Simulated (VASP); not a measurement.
# KCdF3 (Pm-3m) in VASP: single point with r2SCAN

Aim: the single point of KCdF3 with r2SCAN.

Program: VASP 6.6.1. These are calculated values, not measurements. Logs are shortened: lines on timing, memory, paths and dates and some standing lists are left out, and cuts for length are marked.

## (1) The cell of the first run

The structure is cubic, space group Pm-3m (No. 221). The conventional cell has a = 4.386 Å, b = 4.386 Å, c = 4.386 Å, α = 90.00°, β = 90.00°, γ = 90.00°. Within 4.1 Å of K (site symmetry m-3m) lie 12 F at 3.10 Å and 8 Cd at 3.80 Å. Cd (site symmetry m-3m) has 6 F at 2.19 Å within 2.9 Å. F (site symmetry 4/mmm) has 2 Cd at 2.19 Å within 2.9 Å.

## (2) Single point, r2SCAN

POSCAR reads:

```
KCdF3
1.0
    4.3856826613      0.0000000000      0.0000000000
    0.0000000000      4.3856826613      0.0000000000
    0.0000000000      0.0000000000      4.3856826613
K Cd F
1 1 3
Direct
    0.0000000000      0.0000000000      0.0000000000
    0.5000000000      0.5000000000      0.5000000000
    0.0000000000      0.5000000000      0.5000000000
    0.5000000000      0.0000000000      0.5000000000
    0.5000000000      0.5000000000      0.0000000000
```

INCAR.step1 reads:

```
ALGO = Normal
EDIFF = 1E-5
ENCUT = 660
GGA = PE
GGA_COMPAT = F
ISMEAR = -1
LASPH = T
LCHARG = F
LREAL = F
LWAVE = T
NBANDS = 29
NELM = 120
PREC = Accurate
SIGMA = 0.5
```

INCAR.step2 reads:

```
ALGO = Normal
EDIFF = 1E-6
ENCUT = 660
GGA_COMPAT = F
ISIF = 2
ISMEAR = -1
ISTART = 1
LASPH = T
LCHARG = F
LMIXTAU = T
LREAL = F
LWAVE = F
METAGGA = R2SCAN
NBANDS = 29
NELM = 120
PREC = Accurate
SIGMA = 0.5
```

KPOINTS reads:

```
k-points
0
Gamma
  4 4 4
```

Potentials or basis: VASP PAW PBE potentials, release 64 (K_sv, Cd, F).

Launch:

```sh
$ cat potpaw_PBE.64/K_sv/POTCAR potpaw_PBE.64/Cd/POTCAR potpaw_PBE.64/F/POTCAR > POTCAR
$ cp INCAR.step1 INCAR
$ mpirun -np 1 vasp_std > vasp.out
$ cp INCAR.step2 INCAR
$ mpirun -np 1 vasp_std > vasp.out
```

OUTCAR:

```text
EDIFF = 1E-6
   ENCUT = 660
   ISIF = 2
   ISMEAR = -1
   ISTART = 1
   LASPH = T
   LREAL = F
   METAGGA = R2SCAN
   NELM = 120
   PREC = Accurate

 ion  position               nearest neighbor table
   1  0.000  0.000  0.000-
   2  0.500  0.500  0.500-   3 2.19   4 2.19   5 2.19   5 2.19   4 2.19   3 2.19
   3  0.000  0.500  0.500-   2 2.19   2 2.19
   4  0.500  0.000  0.500-   2 2.19   2 2.19
   5  0.500  0.500  0.000-   2 2.19   2 2.19

  LATTYP: Found a simple cubic cell.
 ALAT       =     4.3856826613

  Lattice vectors:

 A1 = (   4.3856826613,   0.0000000000,   0.0000000000)
 A2 = (   0.0000000000,   4.3856826613,   0.0000000000)
 A3 = (   0.0000000000,   0.0000000000,   4.3856826613)

Analysis of symmetry for initial positions (statically):
=====================================================================
 Subroutine PRICEL returns:
 Original cell was already a primitive cell.

 Routine SETGRP: Setting up the symmetry group for a
 simple cubic supercell.

 Subroutine GETGRP returns: Found 48 space group operations
 (whereof 48 operations were pure point group operations)
 out of a pool of 48 trial point group operations.

The static configuration has the point symmetry O_h .

Analysis of symmetry for dynamics (positions and initial velocities):
=====================================================================
 Subroutine PRICEL returns:
 Original cell was already a primitive cell.

 Routine SETGRP: Setting up the symmetry group for a
 simple cubic supercell.

 Subroutine GETGRP returns: Found 48 space group operations
 (whereof 48 operations were pure point group operations)
 out of a pool of 48 trial point group operations.

The dynamic configuration has the point symmetry O_h .

 Subroutine INISYM returns: Found 48 space group operations
 (whereof 48 operations are pure point group operations),
 and found     1 'primitive' translations

----------------------------------------------------------------------------------------

                                     Primitive cell

  volume of cell :      84.3552
[... 73 lines left out ...]
   ICHARG =      0    charge: 1-file 2-atom 10-const
   ISPIN  =      1    spin polarized calculation?
   LNONCOLLINEAR =      F non collinear calculations
   LSORBIT =      F    spin-orbit coupling
   LASPH  =      T    aspherical Exc in radial PAW
   ENCUT  =  660.0 eV  48.51 Ry    6.96 a.u.   9.19  9.19  9.19*2*pi/ulx,y,z
   NELM   =    120;   NELMIN=  2; NELMDL=  0     # of ELM steps
   EDIFF  = 0.1E-05   stopping-criterion for ELM
   LREAL  =      F    real-space projection
   EDIFFG = 0.1E-04   stopping-criterion for IOM
   NSW    =      0    number of steps for IOM
   IBRION =     -1    ionic relax: 0-MD 1-quasi-New 2-CG
   NFREE  =      0    steps in history (QN), initial steepest desc. (CG)
   ISIF   =      2    stress and relaxation
   ISYM   =      2    0-nonsym 1-usesym 2-fastsym
   POTIM  = 0.5000    time-step for ionic-motion
   TEBEG  =    0.0;   TEEND  =   0.0 temperature during run
   PSTRESS=    0.0 pullay stress
   NELECT =      42.0000    total number of electrons
   NUPDOWN=      -1.0000    fix difference up-down
   EMIN   =  10.00;   EMAX   =-10.00  energy-range for DOS
   EFERMI =   0.00;   METHOD = LEGACY
   ISMEAR =    -1;   SIGMA  =   0.50  broadening in eV -4-tet -1-fermi 0-gaus
   EFERMI_NEDOS =   21; number of points for ismear=-14 and -15
   IALGO  =     38    algorithm
   IMIX   =      4    mixing-type and parameters
     AMIX     =   0.40;   BMIX     =  1.00
     AMIX_MAG =   1.60;   BMIX_MAG =  1.00
  volume/ion in A,a.u.               =      16.87       113.85
  Fermi-wavevector in a.u.,A,eV,Ry     =   1.297540  2.451995 22.906902  1.683610
  Thomas-Fermi vector in A             =   2.428926
   LORBIT       =      0    0 simple, 1 ext, 2 COOP (PROOUT), +10 PAW based schemes
   METAGGA = R2SCAN    functional components
   LHFCALC =     F    Hartree Fock is set to
   AEXX    =    0.0000 exact exchange contribution
   IVDW    =     0    specifies the selected vdW correction
   LEPSILON=     F    determine dielectric tensor
   LRPA    =     F    only Hartree local field effects (RPA)
 non-spin polarized calculation
  energy-cutoff  :      660.00
  volume of cell :       84.36
 maximum number of plane-waves:      3294
 NGX is ok and might be reduce to    40
   NGX = 19   NGY = 19   NGZ = 19

 number of electron      42.0000012 magnetization

 Free energy of the ion-electron system (eV)
  ---------------------------------------------------
  ext. energy  EPLUGINS =         0.00000000
  ---------------------------------------------------
  free energy    TOTEN  =       -48.73836894 eV

  energy without entropy =      -48.69924084  energy(sigma->0) =      -48.71880489

 E-fermi :   0.6029     XC(G=0):  -9.4903

 val. band max:       -1.9477952338   @ k =   0.5000   0.5000   0.5000
 cond. band min:       1.8501805846   @ k =   0.0000   0.0000   0.0000
 fundamental gap:      3.7979758183
 Fermi energy:         0.6029278689

 k-point     1 :       0.0000    0.0000    0.0000
  band No.  band energies     occupation
      1     -30.7417      2.00000
      2     -24.1452      2.00000
      3     -23.8634      2.00000
      4     -23.8634      2.00000
      5     -13.4354      2.00000
      6     -13.4354      2.00000
[... 309 lines left out ...]
     28      10.2352      0.00000
     29      10.2352      0.00000

------------------------ aborting loop because EDIFF is reached ----------------------------------------

  FORCE on cell =-STRESS in cart. coord.  units (eV):
  Direction    XX          YY          ZZ          XY          YZ          ZX
  --------------------------------------------------------------------------------------
  -------------------------------------------------------------------------------------
  Total        0.2635561      0.2635561      0.2635561      0.0000000      0.0000000      0.0000000
  in kB        5.0057842      5.0057842      5.0057842      0.0000000      0.0000000      0.0000000
  external PRESSURE =       5.0057842 kB  Pullay stress =       0.0000000 kB

 VOLUME and BASIS-vectors are now :
 -----------------------------------------------------------------------------
  energy-cutoff  :      660.00
  volume of cell :       84.36
      direct lattice vectors                 reciprocal lattice vectors
     4.385682661  0.000000000  0.000000000     0.228014673  0.000000000  0.000000000
     0.000000000  4.385682661  0.000000000     0.000000000  0.228014673  0.000000000
     0.000000000  0.000000000  4.385682661     0.000000000  0.000000000  0.228014673

 POSITION                                       TOTAL-FORCE (eV/Angst)
 -----------------------------------------------------------------------------------
      0.00000      0.00000      0.00000         0.000000      0.000000      0.000000
      2.19284      2.19284      2.19284         0.000000      0.000000      0.000000
      0.00000      2.19284      2.19284         0.000000      0.000000      0.000000
      2.19284      0.00000      2.19284         0.000000      0.000000      0.000000
      2.19284      2.19284      0.00000         0.000000      0.000000      0.000000
 -----------------------------------------------------------------------------------
    total drift:                               -0.000000      0.000000     -0.000000

  FREE ENERGIE OF THE ION-ELECTRON SYSTEM (eV)
  ---------------------------------------------------
  free  energy   TOTEN  =       -48.7383689444 eV

  energy  without entropy=      -48.6992408377  energy(sigma->0) =      -48.71880489
```

OUTCAR.step1:

```text
EDIFF = 1E-5
   ENCUT = 660
   GGA = PE
   ISMEAR = -1
   LASPH = T
[... 534 lines left out ...]
      2.19284      2.19284      2.19284         0.000000      0.000000      0.000000
      0.00000      2.19284      2.19284         0.000000      0.000000      0.000000
      2.19284      0.00000      2.19284         0.000000      0.000000      0.000000
      2.19284      2.19284      0.00000         0.000000      0.000000      0.000000
 -----------------------------------------------------------------------------------
    total drift:                               -0.000000      0.000000     -0.000000

  FREE ENERGIE OF THE ION-ELECTRON SYSTEM (eV)
  ---------------------------------------------------
  free  energy   TOTEN  =       -19.2987488290 eV

  energy  without entropy=      -19.2275263875  energy(sigma->0) =      -19.26313761
```

OSZICAR.step1:

```text
N       E                     dE             d eps       ncg     rms          rms(c)
DAV:   1     0.401194482106E+03    0.40119E+03   -0.26087E+04   580   0.172E+03
DAV:   2     0.381232473267E+01   -0.39738E+03   -0.38153E+03   667   0.418E+02
DAV:   3    -0.212731759177E+02   -0.25086E+02   -0.24977E+02   710   0.106E+02
DAV:   4    -0.219408797438E+02   -0.66770E+00   -0.66644E+00   906   0.131E+01
DAV:   5    -0.219436743359E+02   -0.27946E-02   -0.27945E-02   684   0.879E-01    0.132E+01
DAV:   6    -0.192924271575E+02    0.26512E+01   -0.89486E+00   758   0.329E+01    0.934E+00
DAV:   7    -0.193251845156E+02   -0.32757E-01   -0.11256E+00   638   0.763E+00    0.583E+00
DAV:   8    -0.193155489182E+02    0.96356E-02   -0.27835E-01   652   0.402E+00    0.994E-01
DAV:   9    -0.192975804935E+02    0.17968E-01   -0.81949E-02   726   0.229E+00    0.137E-01
DAV:  10    -0.192985662328E+02   -0.98574E-03   -0.49657E-03   645   0.613E-01    0.131E-01
DAV:  11    -0.192987079347E+02   -0.14170E-03   -0.16454E-04   715   0.923E-02    0.491E-02
DAV:  12    -0.192987489586E+02   -0.41024E-04   -0.80259E-05   639   0.708E-02    0.257E-02
DAV:  13    -0.192987488290E+02    0.12967E-06   -0.34736E-06   545   0.139E-02
   1 F= -.19298749E+02 E0= -.19263138E+02  d E =-.712224E-01
```

It took 4 min on 1 thread of Intel Xeon 8481C, shared host; peak memory 0.28 GiB.

Results:

```yaml
Free_energy: -48.7384 eV
Pressure: 0.5 GPa
Band_gap_on_the_k_mesh: 3.80 eV (least direct gap 5.65 eV)
```

Caveat: so wide a smearing shifts energies and pressures; the PAW data sets were made with another functional, which shifts forces and pressure a little. A k mesh can miss the band edges.
